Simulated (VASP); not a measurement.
# ScPt (Pm-3m) in VASP: notebook

One crystal, ScPt, is run at these levels: LDA, PBE; tasks: single point.

Everything below comes from runs of VASP 6.6.1. Logs are shortened: lines on timing, memory, paths and dates and some standing lists are left out, and cuts for length are marked.

### 1 The structure

It takes space group Pm-3m (No. 221, cubic). Conventional cell: a = 3.289 Å, b = 3.289 Å, c = 3.289 Å, α = 90.00°, β = 90.00°, γ = 90.00°. Around Sc (site symmetry m-3m) lie 8 Pt at 2.85 Å. Pt (site symmetry m-3m) has 8 Sc at 2.85 Å as nearest neighbours.

The cell comes from a database or a generator and needn't be the stable form of this composition.

### 2 Single point, LDA (functional lda, volume scaled by 1.04)

INCAR reads:

```
SYSTEM = ScPt
PREC = Accurate
ENCUT = 520
EDIFF = 1E-6
ISMEAR = -1
SIGMA = 0.08
LREAL = .FALSE.
LASPH = .TRUE.
NELM = 100
ALGO = Normal
ISIF = 2
LWAVE = .FALSE.
LCHARG = .FALSE.
NBANDS = 18
```

KPOINTS reads:

```
Automatic mesh
0
G
  12 12 12
  0 0 0
```

POSCAR reads:

```
ScPt
1.0
    3.3327198252      0.0000000000      0.0000000000
    0.0000000000      3.3327198252      0.0000000000
    0.0000000000      0.0000000000      3.3327198252
Sc Pt
1 1
Direct
    0.5000000000      0.5000000000      0.5000000000
    0.0000000000      0.0000000000      0.0000000000
```

Potentials or basis: VASP PAW LDA potentials, release 64 (Sc_sv, Pt).

Launch:

```bash
cat potpaw_LDA.64/Sc_sv/POTCAR potpaw_LDA.64/Pt/POTCAR > POTCAR
mpirun -np 1 vasp_std > vasp.out
```

OUTCAR:

```text
SYSTEM = ScPt
   PREC = Accurate
   ENCUT = 520
   EDIFF = 1E-6
   ISMEAR = -1
   LREAL = .FALSE.
   LASPH = .TRUE.
   NELM = 100
   ISIF = 2

 ion  position               nearest neighbor table
   1  0.500  0.500  0.500-   2 2.89   2 2.89   2 2.89   2 2.89   2 2.89   2 2.89   2 2.89   2 2.89

   2  0.000  0.000  0.000-   1 2.89   1 2.89   1 2.89   1 2.89   1 2.89   1 2.89   1 2.89   1 2.89

  LATTYP: Found a simple cubic cell.
 ALAT       =     3.3327198252

  Lattice vectors:

 A1 = (   3.3327198252,   0.0000000000,   0.0000000000)
 A2 = (   0.0000000000,   3.3327198252,   0.0000000000)
 A3 = (   0.0000000000,   0.0000000000,   3.3327198252)

Analysis of symmetry for initial positions (statically):
=====================================================================
 Subroutine PRICEL returns:
 Original cell was already a primitive cell.

 Routine SETGRP: Setting up the symmetry group for a
 simple cubic supercell.

 Subroutine GETGRP returns: Found 48 space group operations
 (whereof 48 operations were pure point group operations)
 out of a pool of 48 trial point group operations.

The static configuration has the point symmetry O_h .

Analysis of symmetry for dynamics (positions and initial velocities):
=====================================================================
 Subroutine PRICEL returns:
 Original cell was already a primitive cell.

 Routine SETGRP: Setting up the symmetry group for a
 simple cubic supercell.

 Subroutine GETGRP returns: Found 48 space group operations
 (whereof 48 operations were pure point group operations)
 out of a pool of 48 trial point group operations.

The dynamic configuration has the point symmetry O_h .

 Subroutine INISYM returns: Found 48 space group operations
 (whereof 48 operations are pure point group operations),
 and found     1 'primitive' translations

----------------------------------------------------------------------------------------

                                     Primitive cell

  volume of cell :      37.0166

  direct lattice vectors                    reciprocal lattice vectors
     3.332719825  0.000000000  0.000000000     0.300055226  0.000000000  0.000000000
     0.000000000  3.332719825  0.000000000     0.000000000  0.300055226  0.000000000
     0.000000000  0.000000000  3.332719825     0.000000000  0.000000000  0.300055226

  length of vectors
     3.332719825  3.332719825  3.332719825     0.300055226  0.300055226  0.300055226

  position of ions in fractional coordinates (direct lattice)
     0.500000000  0.500000000  0.500000000
     0.000000000  0.000000000  0.000000000

  ion indices of the primitive-cell ions
   primitive index   ion index
                 1           1
                 2           2

----------------------------------------------------------------------------------------

 KPOINTS: Automatic mesh

Automatic generation of k-mesh.
 Grid dimensions read from file:
 generate k-points for:   12   12   12

 Generating k-lattice:

  Cartesian coordinates                     Fractional coordinates (reciprocal lattice)
     0.025004602  0.000000000  0.000000000     0.083333333  0.000000000  0.000000000
     0.000000000  0.025004602  0.000000000     0.000000000  0.083333333  0.000000000
     0.000000000  0.000000000  0.025004602     0.000000000  0.000000000  0.083333333

  Length of vectors
     0.025004602  0.025004602  0.025004602

  Shift w.r.t. Gamma in fractional coordinates (k-lattice)
     0.000000000  0.000000000  0.000000000

 Subroutine IBZKPT returns following result:
 ===========================================

 Found     84 irreducible k-points:

 Following reciprocal coordinates:
            Coordinates               Weight
  0.000000  0.000000  0.000000      1.000000
  0.083333  0.000000  0.000000      6.000000
  0.166667  0.000000  0.000000      6.000000
  0.250000  0.000000  0.000000      6.000000
  0.333333  0.000000  0.000000      6.000000
  0.416667  0.000000  0.000000      6.000000
[... 16 lines left out ...]
  0.333333  0.333333  0.000000     12.000000
  0.416667  0.333333  0.000000     24.000000
 [... further k-points ...]
   k-points           NKPTS =     84   k-points in BZ     NKDIM =     84   number of bands    NBANDS=     18
   number of dos      NEDOS =    301   number of ions     NIONS =      2
   total plane-waves  NPLWV =  21952
   dimension x,y,z NGX =    28 NGY =   28 NGZ =   28
   dimension x,y,z NGXF=    56 NGYF=   56 NGZF=   56
   ions per type =               1   1
   NGX,Y,Z   is equivalent  to a cutoff of  13.97, 13.97, 13.97 a.u.
   NGXF,Y,Z  is equivalent  to a cutoff of  27.93, 27.93, 27.93 a.u.
 SYSTEM =  ScPt
   PREC   = accura    normal or accurate (medium, high low for compatibility)
   ISTART =      0    job   : 0-new  1-cont  2-samecut
   ICHARG =      2    charge: 1-file 2-atom 10-const
   ISPIN  =      1    spin polarized calculation?
   LNONCOLLINEAR =      F non collinear calculations
   LSORBIT =      F    spin-orbit coupling
   LASPH  =      T    aspherical Exc in radial PAW
   ENCUT  =  520.0 eV  38.22 Ry    6.18 a.u.   6.20  6.20  6.20*2*pi/ulx,y,z
   NELM   =    100;   NELMIN=  2; NELMDL= -5     # of ELM steps
   EDIFF  = 0.1E-05   stopping-criterion for ELM
   LREAL  =      F    real-space projection
   EDIFFG = 0.1E-04   stopping-criterion for IOM
   NSW    =      0    number of steps for IOM
   IBRION =     -1    ionic relax: 0-MD 1-quasi-New 2-CG
   NFREE  =      0    steps in history (QN), initial steepest desc. (CG)
   ISIF   =      2    stress and relaxation
   ISYM   =      2    0-nonsym 1-usesym 2-fastsym
   POTIM  = 0.5000    time-step for ionic-motion
   TEBEG  =    0.0;   TEEND  =   0.0 temperature during run
   PSTRESS=    0.0 pullay stress
   NELECT =      21.0000    total number of electrons
   NUPDOWN=      -1.0000    fix difference up-down
   EMIN   =  10.00;   EMAX   =-10.00  energy-range for DOS
   EFERMI =   0.00;   METHOD = LEGACY
   ISMEAR =    -1;   SIGMA  =   0.08  broadening in eV -4-tet -1-fermi 0-gaus
   EFERMI_NEDOS =   21; number of points for ismear=-14 and -15
   IALGO  =     38    algorithm
   IMIX   =      4    mixing-type and parameters
     AMIX     =   0.40;   BMIX     =  1.00
     AMIX_MAG =   1.60;   BMIX_MAG =  1.00
  volume/ion in A,a.u.               =      18.51       124.90
  Fermi-wavevector in a.u.,A,eV,Ry     =   1.355239  2.561030 24.989438  1.836672
  Thomas-Fermi vector in A             =   2.482343
   LORBIT       =      0    0 simple, 1 ext, 2 COOP (PROOUT), +10 PAW based schemes
   GGA     = CA    functional components
   LHFCALC =     F    Hartree Fock is set to
   AEXX    =    0.0000 exact exchange contribution
   IVDW    =     0    specifies the selected vdW correction
   LEPSILON=     F    determine dielectric tensor
   LRPA    =     F    only Hartree local field effects (RPA)
 non-spin polarized calculation
  energy-cutoff  :      520.00
  volume of cell :       37.02
 maximum number of plane-waves:      1021
 NGX is ok and might be reduce to    28
   NGX = 13   NGY = 13   NGZ = 13

 number of electron      21.0000003 magnetization

 Free energy of the ion-electron system (eV)
  ---------------------------------------------------
  ext. energy  EPLUGINS =         0.00000000
  ---------------------------------------------------
  free energy    TOTEN  =       -16.56354584 eV

  energy without entropy =      -16.53259686  energy(sigma->0) =      -16.54807135

 E-fermi :   7.1454     XC(G=0): -11.9420

 val. band max:        7.1253864483   @ k =   0.5000   0.0000   0.0000
 cond. band min:       7.1492289979   @ k =   0.4167   0.3333   0.2500
 fundamental gap:      0.0238425496
 Fermi energy:         7.1454029150

 k-point     1 :       0.0000    0.0000    0.0000
  band No.  band energies     occupation
      1     -42.1814      2.00000
      2     -21.0525      2.00000
      3     -21.0525      2.00000
      4     -21.0525      2.00000
      5      -0.5843      2.00000
      6       2.3322      2.00000
[... 10 lines left out ...]
     17      14.1775      0.00000
     18      14.1775      0.00000

 k-point     2 :       0.0833    0.0000    0.0000
  band No.  band energies     occupation
      1     -42.1802      2.00000
      2     -21.0661      2.00000
      3     -21.0518      2.00000
      4     -21.0518      2.00000
      5      -0.4636      2.00000
      6       2.3749      2.00000
[... 10 lines left out ...]
     17      14.5657      0.00000
     18      14.5657      0.00000

 k-point     3 :       0.1667    0.0000    0.0000
  band No.  band energies     occupation
      1     -42.1769      2.00000
      2     -21.1031      2.00000
      3     -21.0498      2.00000
      4     -21.0498      2.00000
      5      -0.1133      2.00000
      6       2.4970      2.00000
[... 10 lines left out ...]
     17      15.5233      0.00000
     18      15.5233      0.00000

 k-point     4 :       0.2500    0.0000    0.0000
  band No.  band energies     occupation
      1     -42.1724      2.00000
      2     -21.1533      2.00000
      3     -21.0471      2.00000
      4     -21.0471      2.00000
      5       0.4263      2.00000
      6       2.6792      2.00000
[... 375 lines left out ...]
      4     -21.0315      2.00000
      5       2.0949      2.00000
      6       2.7456      2.00000
[... 10 lines left out ...]
     17      15.5069      0.00000
     18      17.5597      0.00000

 k-point    23 :       0.3333    0.3333    0.0000
  band No.  band energies     occupation
      1     -42.1558      2.00000
      2     -21.1846      2.00000
      3     -21.1747      2.00000
      4     -21.0309      2.00000
      5       1.8482      2.00000
      6       2.7106      2.00000
[... 10 lines left out ...]
     17      13.9362      0.00000
     18      17.8773      0.00000

 k-point    24 :       0.4167    0.3333    0.0000
  band No.  band energies     occupation
      1     -42.1529      2.00000
      2     -21.2124      2.00000
      3     -21.1737      2.00000
      4     -21.0276      2.00000
      5       1.9997      2.00000
      6       2.5302      2.00000
[... 10 lines left out ...]
     17      14.1142      0.00000
     18      16.9197      0.00000

 [... further k-points ...]

------------------------ aborting loop because EDIFF is reached ----------------------------------------

  FORCE on cell =-STRESS in cart. coord.  units (eV):
  Direction    XX          YY          ZZ          XY          YZ          ZX
  --------------------------------------------------------------------------------------
  -------------------------------------------------------------------------------------
  Total       -2.7464748     -2.7464748     -2.7464748     -0.0000000     -0.0000000     -0.0000000
  in kB     -118.8747973   -118.8747973   -118.8747973     -0.0000000     -0.0000000     -0.0000000
  external PRESSURE =    -118.8747973 kB  Pullay stress =       0.0000000 kB

 VOLUME and BASIS-vectors are now :
 -----------------------------------------------------------------------------
  energy-cutoff  :      520.00
  volume of cell :       37.02
      direct lattice vectors                 reciprocal lattice vectors
     3.332719825  0.000000000  0.000000000     0.300055226  0.000000000  0.000000000
     0.000000000  3.332719825  0.000000000     0.000000000  0.300055226  0.000000000
     0.000000000  0.000000000  3.332719825     0.000000000  0.000000000  0.300055226

 POSITION                                       TOTAL-FORCE (eV/Angst)
 -----------------------------------------------------------------------------------
      1.66636      1.66636      1.66636         0.000000      0.000000      0.000000
      0.00000      0.00000      0.00000         0.000000      0.000000      0.000000
 -----------------------------------------------------------------------------------
    total drift:                                0.000000      0.000000      0.000000

  FREE ENERGIE OF THE ION-ELECTRON SYSTEM (eV)
  ---------------------------------------------------
  free  energy   TOTEN  =       -16.5635458443 eV

  energy  without entropy=      -16.5325968575  energy(sigma->0) =      -16.54807135
```

It took 21 s on 1 thread of Intel Xeon 6975P-C (Granite Rapids), shared host; peak memory 0.18 GiB.

What came out:

* Free energy: -16.5635 eV
* Pressure: -11.9 GPa
* Band gap on the k mesh: none (metal or under the smearing width)

Spin-orbit coupling is left out, which matters for the levels of Pt.

[end of part 1 of 2]
